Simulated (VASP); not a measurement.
# CaCoSi (P4/nmm) in VASP: notebook, part 2 of 2

VASP 6.6.1. Earlier steps stand in the parts before.

## Step 3: Single point, PBEsol, collinear spin, antiferromagnetic start

Input file INCAR:

```
SYSTEM = CaCoSi
PREC = Accurate ; ENCUT = 520
EDIFF = 1E-6 ; ISMEAR = -1
SIGMA = 0.1 ; LREAL = .FALSE.
LASPH = .TRUE. ; NELM = 150
ALGO = Normal ; ISIF = 2
LWAVE = .FALSE. ; LCHARG = .FALSE.
ISPIN = 2 ; MAGMOM = 0 0 3.2 -3.2 0 0
LORBIT = 11 ; LMAXMIX = 4
GGA = PS ; NBANDS = 36
```

Input file KPOINTS:

```
Automatic mesh
0
G
  6 6 3
  0 0 0
```

Input file POSCAR:

```
CaCoSi
1.0
    3.8790110000      0.0000000000      0.0000000000
    0.0000000000      3.8790110000      0.0000000000
    0.0000000000      0.0000000000      7.5832470000
Ca Co Si
2 2 2
Direct
    0.0000000000      0.5000000000      0.3137570000
    0.5000000000      0.0000000000      0.6862430000
    0.0000000000      0.0000000000      0.0000000000
    0.5000000000      0.5000000000      0.0000000000
    0.0000000000      0.5000000000      0.8466050000
    0.5000000000      0.0000000000      0.1533950000
```

Potentials or basis: VASP PAW PBE potentials, release 64 (Ca_sv, Co, Si).

The run is started by

```
$ cat potpaw_PBE.64/Ca_sv/POTCAR potpaw_PBE.64/Co/POTCAR potpaw_PBE.64/Si/POTCAR > POTCAR
$ mpirun -np 1 vasp_std > vasp.out
```

OUTCAR:

```text
SYSTEM = CaCoSi
   PREC = Accurate
   ENCUT = 520
   EDIFF = 1E-6
   ISMEAR = -1
   LREAL = .FALSE.
   LASPH = .TRUE.
   NELM = 150
   ISIF = 2
   ISPIN = 2
   LORBIT = 11
   GGA = PS

 ion  position               nearest neighbor table
   1  0.000  0.500  0.314-   6 3.00   6 3.00   6 3.00   6 3.00   4 3.07   4 3.07   3 3.07   3 3.07

   2  0.500  0.000  0.686-   5 3.00   5 3.00   5 3.00   5 3.00   4 3.07   3 3.07   3 3.07   4 3.07

   3  0.000  0.000  0.000-   5 2.26   6 2.26   5 2.26   6 2.26   4 2.74   4 2.74   4 2.74   4 2.74
                             2 3.07   1 3.07   2 3.07   1 3.07
   4  0.500  0.500  0.000-   5 2.26   6 2.26   6 2.26   5 2.26   3 2.74   3 2.74   3 2.74   3 2.74
                             1 3.07   2 3.07   2 3.07   1 3.07
   5  0.000  0.500  0.847-   3 2.26   4 2.26   3 2.26   4 2.26   2 3.00   2 3.00   2 3.00   2 3.00

   6  0.500  0.000  0.153-   3 2.26   4 2.26   4 2.26   3 2.26   1 3.00   1 3.00   1 3.00   1 3.00

  LATTYP: Found a simple tetragonal cell.
 ALAT       =     3.8790110000
 C/A-ratio  =     1.9549434121

  Lattice vectors:

 A1 = (   3.8790110000,   0.0000000000,   0.0000000000)
 A2 = (   0.0000000000,   3.8790110000,   0.0000000000)
 A3 = (   0.0000000000,   0.0000000000,   7.5832470000)

Analysis of symmetry for initial positions (statically):
=====================================================================
 Subroutine PRICEL returns:
 Original cell was already a primitive cell.

 Routine SETGRP: Setting up the symmetry group for a
 simple tetragonal supercell.

 Subroutine GETGRP returns: Found 16 space group operations
 (whereof  8 operations were pure point group operations)
 out of a pool of 16 trial point group operations.

The static configuration has the point symmetry D_2d.
 The point group associated with its full space group is D_4h.

Analysis of symmetry for dynamics (positions and initial velocities):
=====================================================================
 Subroutine PRICEL returns:
 Original cell was already a primitive cell.

 Routine SETGRP: Setting up the symmetry group for a
 simple tetragonal supercell.

 Subroutine GETGRP returns: Found 16 space group operations
 (whereof  8 operations were pure point group operations)
 out of a pool of 16 trial point group operations.

The dynamic configuration has the point symmetry D_2d.
 The point group associated with its full space group is D_4h.

Analysis of structural, dynamic, and magnetic symmetry:
=====================================================================
 Subroutine PRICEL returns:
 Original cell was already a primitive cell.

 Routine SETGRP: Setting up the symmetry group for a
 simple tetragonal supercell.

 Subroutine GETGRP returns: Found 16 space group operations
 (whereof  8 operations were pure point group operations)
 out of a pool of 16 trial point group operations.

The overall configuration has the point symmetry D_2d.
 The point group associated with its full space group is D_4h.

 Subroutine INISYM returns: Found 16 space group operations
 (whereof  8 operations are pure point group operations),
 and found     1 'primitive' translations

----------------------------------------------------------------------------------------

                                     Primitive cell

  volume of cell :     114.1030

[... 99 lines left out ...]
   POTIM  = 0.5000    time-step for ionic-motion
   TEBEG  =    0.0;   TEEND  =   0.0 temperature during run
   PSTRESS=    0.0 pullay stress
   NELECT =      46.0000    total number of electrons
   NUPDOWN=      -1.0000    fix difference up-down
   EMIN   =  10.00;   EMAX   =-10.00  energy-range for DOS
   EFERMI =   0.00;   METHOD = LEGACY
   ISMEAR =    -1;   SIGMA  =   0.10  broadening in eV -4-tet -1-fermi 0-gaus
   EFERMI_NEDOS =   21; number of points for ismear=-14 and -15
   IALGO  =     38    algorithm
   IMIX   =      4    mixing-type and parameters
     AMIX     =   0.40;   BMIX     =  1.00
     AMIX_MAG =   1.60;   BMIX_MAG =  1.00
  volume/ion in A,a.u.               =      19.02       128.33
  Fermi-wavevector in a.u.,A,eV,Ry     =   1.209377  2.285391 19.899782  1.462593
  Thomas-Fermi vector in A             =   2.344956
   LORBIT       =     11    0 simple, 1 ext, 2 COOP (PROOUT), +10 PAW based schemes
   GGA     = PS    functional components
   LHFCALC =     F    Hartree Fock is set to
   AEXX    =    0.0000 exact exchange contribution
   IVDW    =     0    specifies the selected vdW correction
   LEPSILON=     F    determine dielectric tensor
   LRPA    =     F    only Hartree local field effects (RPA)
 spin polarized calculation
  energy-cutoff  :      520.00
  volume of cell :      114.10
 maximum number of plane-waves:      3092
 NGX is ok and might be reduce to    30
   NGX = 15   NGY = 15   NGZ = 29

 number of electron      46.0000026 magnetization      -0.0000000

 number of electron      46.0000026 magnetization       0.0000000

 Free energy of the ion-electron system (eV)
  ---------------------------------------------------
  ext. energy  EPLUGINS =         0.00000000
  ---------------------------------------------------
  free energy    TOTEN  =       -34.73737600 eV

  energy without entropy =      -34.60474514  energy(sigma->0) =      -34.67106057

 E-fermi :   5.6740     XC(G=0): -10.2063

 val. band max:        5.6313601562   @ k =   0.1667   0.0000   0.3333
 cond. band min:       5.6795742804   @ k =   0.1667   0.1667   0.3333
 fundamental gap:      0.0482141243
 Fermi energy:         5.6740358643

 spin component 1

 k-point     1 :       0.0000    0.0000    0.0000
  band No.  band energies     occupation
      1     -34.8847      1.00000
      2     -34.8752      1.00000
      3     -16.0529      1.00000
      4     -15.9939      1.00000
      5     -15.9939      1.00000
      6     -15.9751      1.00000
[... 749 lines left out ...]
     34      10.9953      0.00000
     35      11.0169      0.00000
 Fermi energy:         5.6740358643

 spin component 2

 k-point     1 :       0.0000    0.0000    0.0000
  band No.  band energies     occupation
      1     -34.8847      1.00000
      2     -34.8752      1.00000
      3     -16.0529      1.00000
      4     -15.9939      1.00000
      5     -15.9939      1.00000
      6     -15.9751      1.00000
[... 749 lines left out ...]
     34      10.9968      0.00000
     35      11.0169      0.00000
 [bands above 35 left out]

------------------------ aborting loop because EDIFF is reached ----------------------------------------

  FORCE on cell =-STRESS in cart. coord.  units (eV):
  Direction    XX          YY          ZZ          XY          YZ          ZX
  --------------------------------------------------------------------------------------
  -------------------------------------------------------------------------------------
  Total       -1.0988062     -1.0988062     -0.8067557      0.0000000      0.0000000     -0.0000000
  in kB      -15.4288826    -15.4288826    -11.3280557      0.0000000      0.0000000     -0.0000000
  external PRESSURE =     -14.0619403 kB  Pullay stress =       0.0000000 kB

 VOLUME and BASIS-vectors are now :
 -----------------------------------------------------------------------------
  energy-cutoff  :      520.00
  volume of cell :      114.10
      direct lattice vectors                 reciprocal lattice vectors
     3.879011000  0.000000000  0.000000000     0.257797671  0.000000000  0.000000000
     0.000000000  3.879011000  0.000000000     0.000000000  0.257797671  0.000000000
     0.000000000  0.000000000  7.583247000     0.000000000  0.000000000  0.131869633

 POSITION                                       TOTAL-FORCE (eV/Angst)
 -----------------------------------------------------------------------------------
      0.00000      1.93951      2.37930         0.000000     -0.000000     -0.023632
      1.93951      0.00000      5.20395         0.000000      0.000000      0.023632
      0.00000      0.00000      0.00000         0.000000      0.000000      0.000000
      1.93951      1.93951      0.00000        -0.000000     -0.000000      0.000000
      0.00000      1.93951      6.42001         0.000000      0.000000     -0.057484
      1.93951      0.00000      1.16323         0.000000     -0.000000      0.057484
 -----------------------------------------------------------------------------------
    total drift:                                0.000000      0.000000      0.000000

  FREE ENERGIE OF THE ION-ELECTRON SYSTEM (eV)
  ---------------------------------------------------
  free  energy   TOTEN  =       -34.7373760032 eV

  energy  without entropy=      -34.6047451399  energy(sigma->0) =      -34.67106057

 total charge

# of ion       s       p       d       tot
------------------------------------------
    1        2.052   5.851   0.273   8.176
    2        2.052   5.851   0.273   8.176
    3        0.467   0.551   7.466   8.484
    4        0.467   0.551   7.466   8.484
    5        0.780   0.914   0.000   1.694
    6        0.780   0.914   0.000   1.694
--------------------------------------------------
tot          6.598  14.631  15.478  36.707

 magnetization (x)

# of ion       s       p       d       tot
------------------------------------------
    1        0.000   0.000   0.000   0.000
    2        0.000   0.000   0.000   0.000
    3       -0.000  -0.000  -0.000  -0.000
    4        0.000   0.000   0.000   0.000
    5        0.000   0.000   0.000   0.000
    6        0.000   0.000   0.000   0.000
--------------------------------------------------
tot          0.000   0.000   0.000   0.000
```

Wall time 4 min (1 thread of Intel Xeon Platinum 8259CL at 2.50GHz (Skylake/Cascade Lake), shared host); peak memory 0.33 GiB.

Results:

| Item | Value |
| --- | --- |
| Free energy | -34.7374 eV |
| Pressure | -1.4 GPa |
| Largest force | 0.057 eV/Å |
| Band gap on the k mesh | zero (filled and empty bands overlap) |
| Net moment | 0.00 μB per cell |
| Valence electrons inside the program's atomic spheres | Ca 8.18; Co 8.48; Si 1.69 |

Forces on the atoms (eV/Å):
```
Ca   0.000  0.000 -0.024
Ca   0.000  0.000  0.024
Co   0.000  0.000  0.000
Co   0.000  0.000  0.000
Si   0.000  0.000 -0.057
Si   0.000  0.000  0.057
```

Stress tensor (GPa, compression positive):
```
-1.54  0.00  0.00
 0.00 -1.54  0.00
 0.00  0.00 -1.13
```

Caveat: the PAW data sets were made with another functional, which shifts forces and pressure a little.
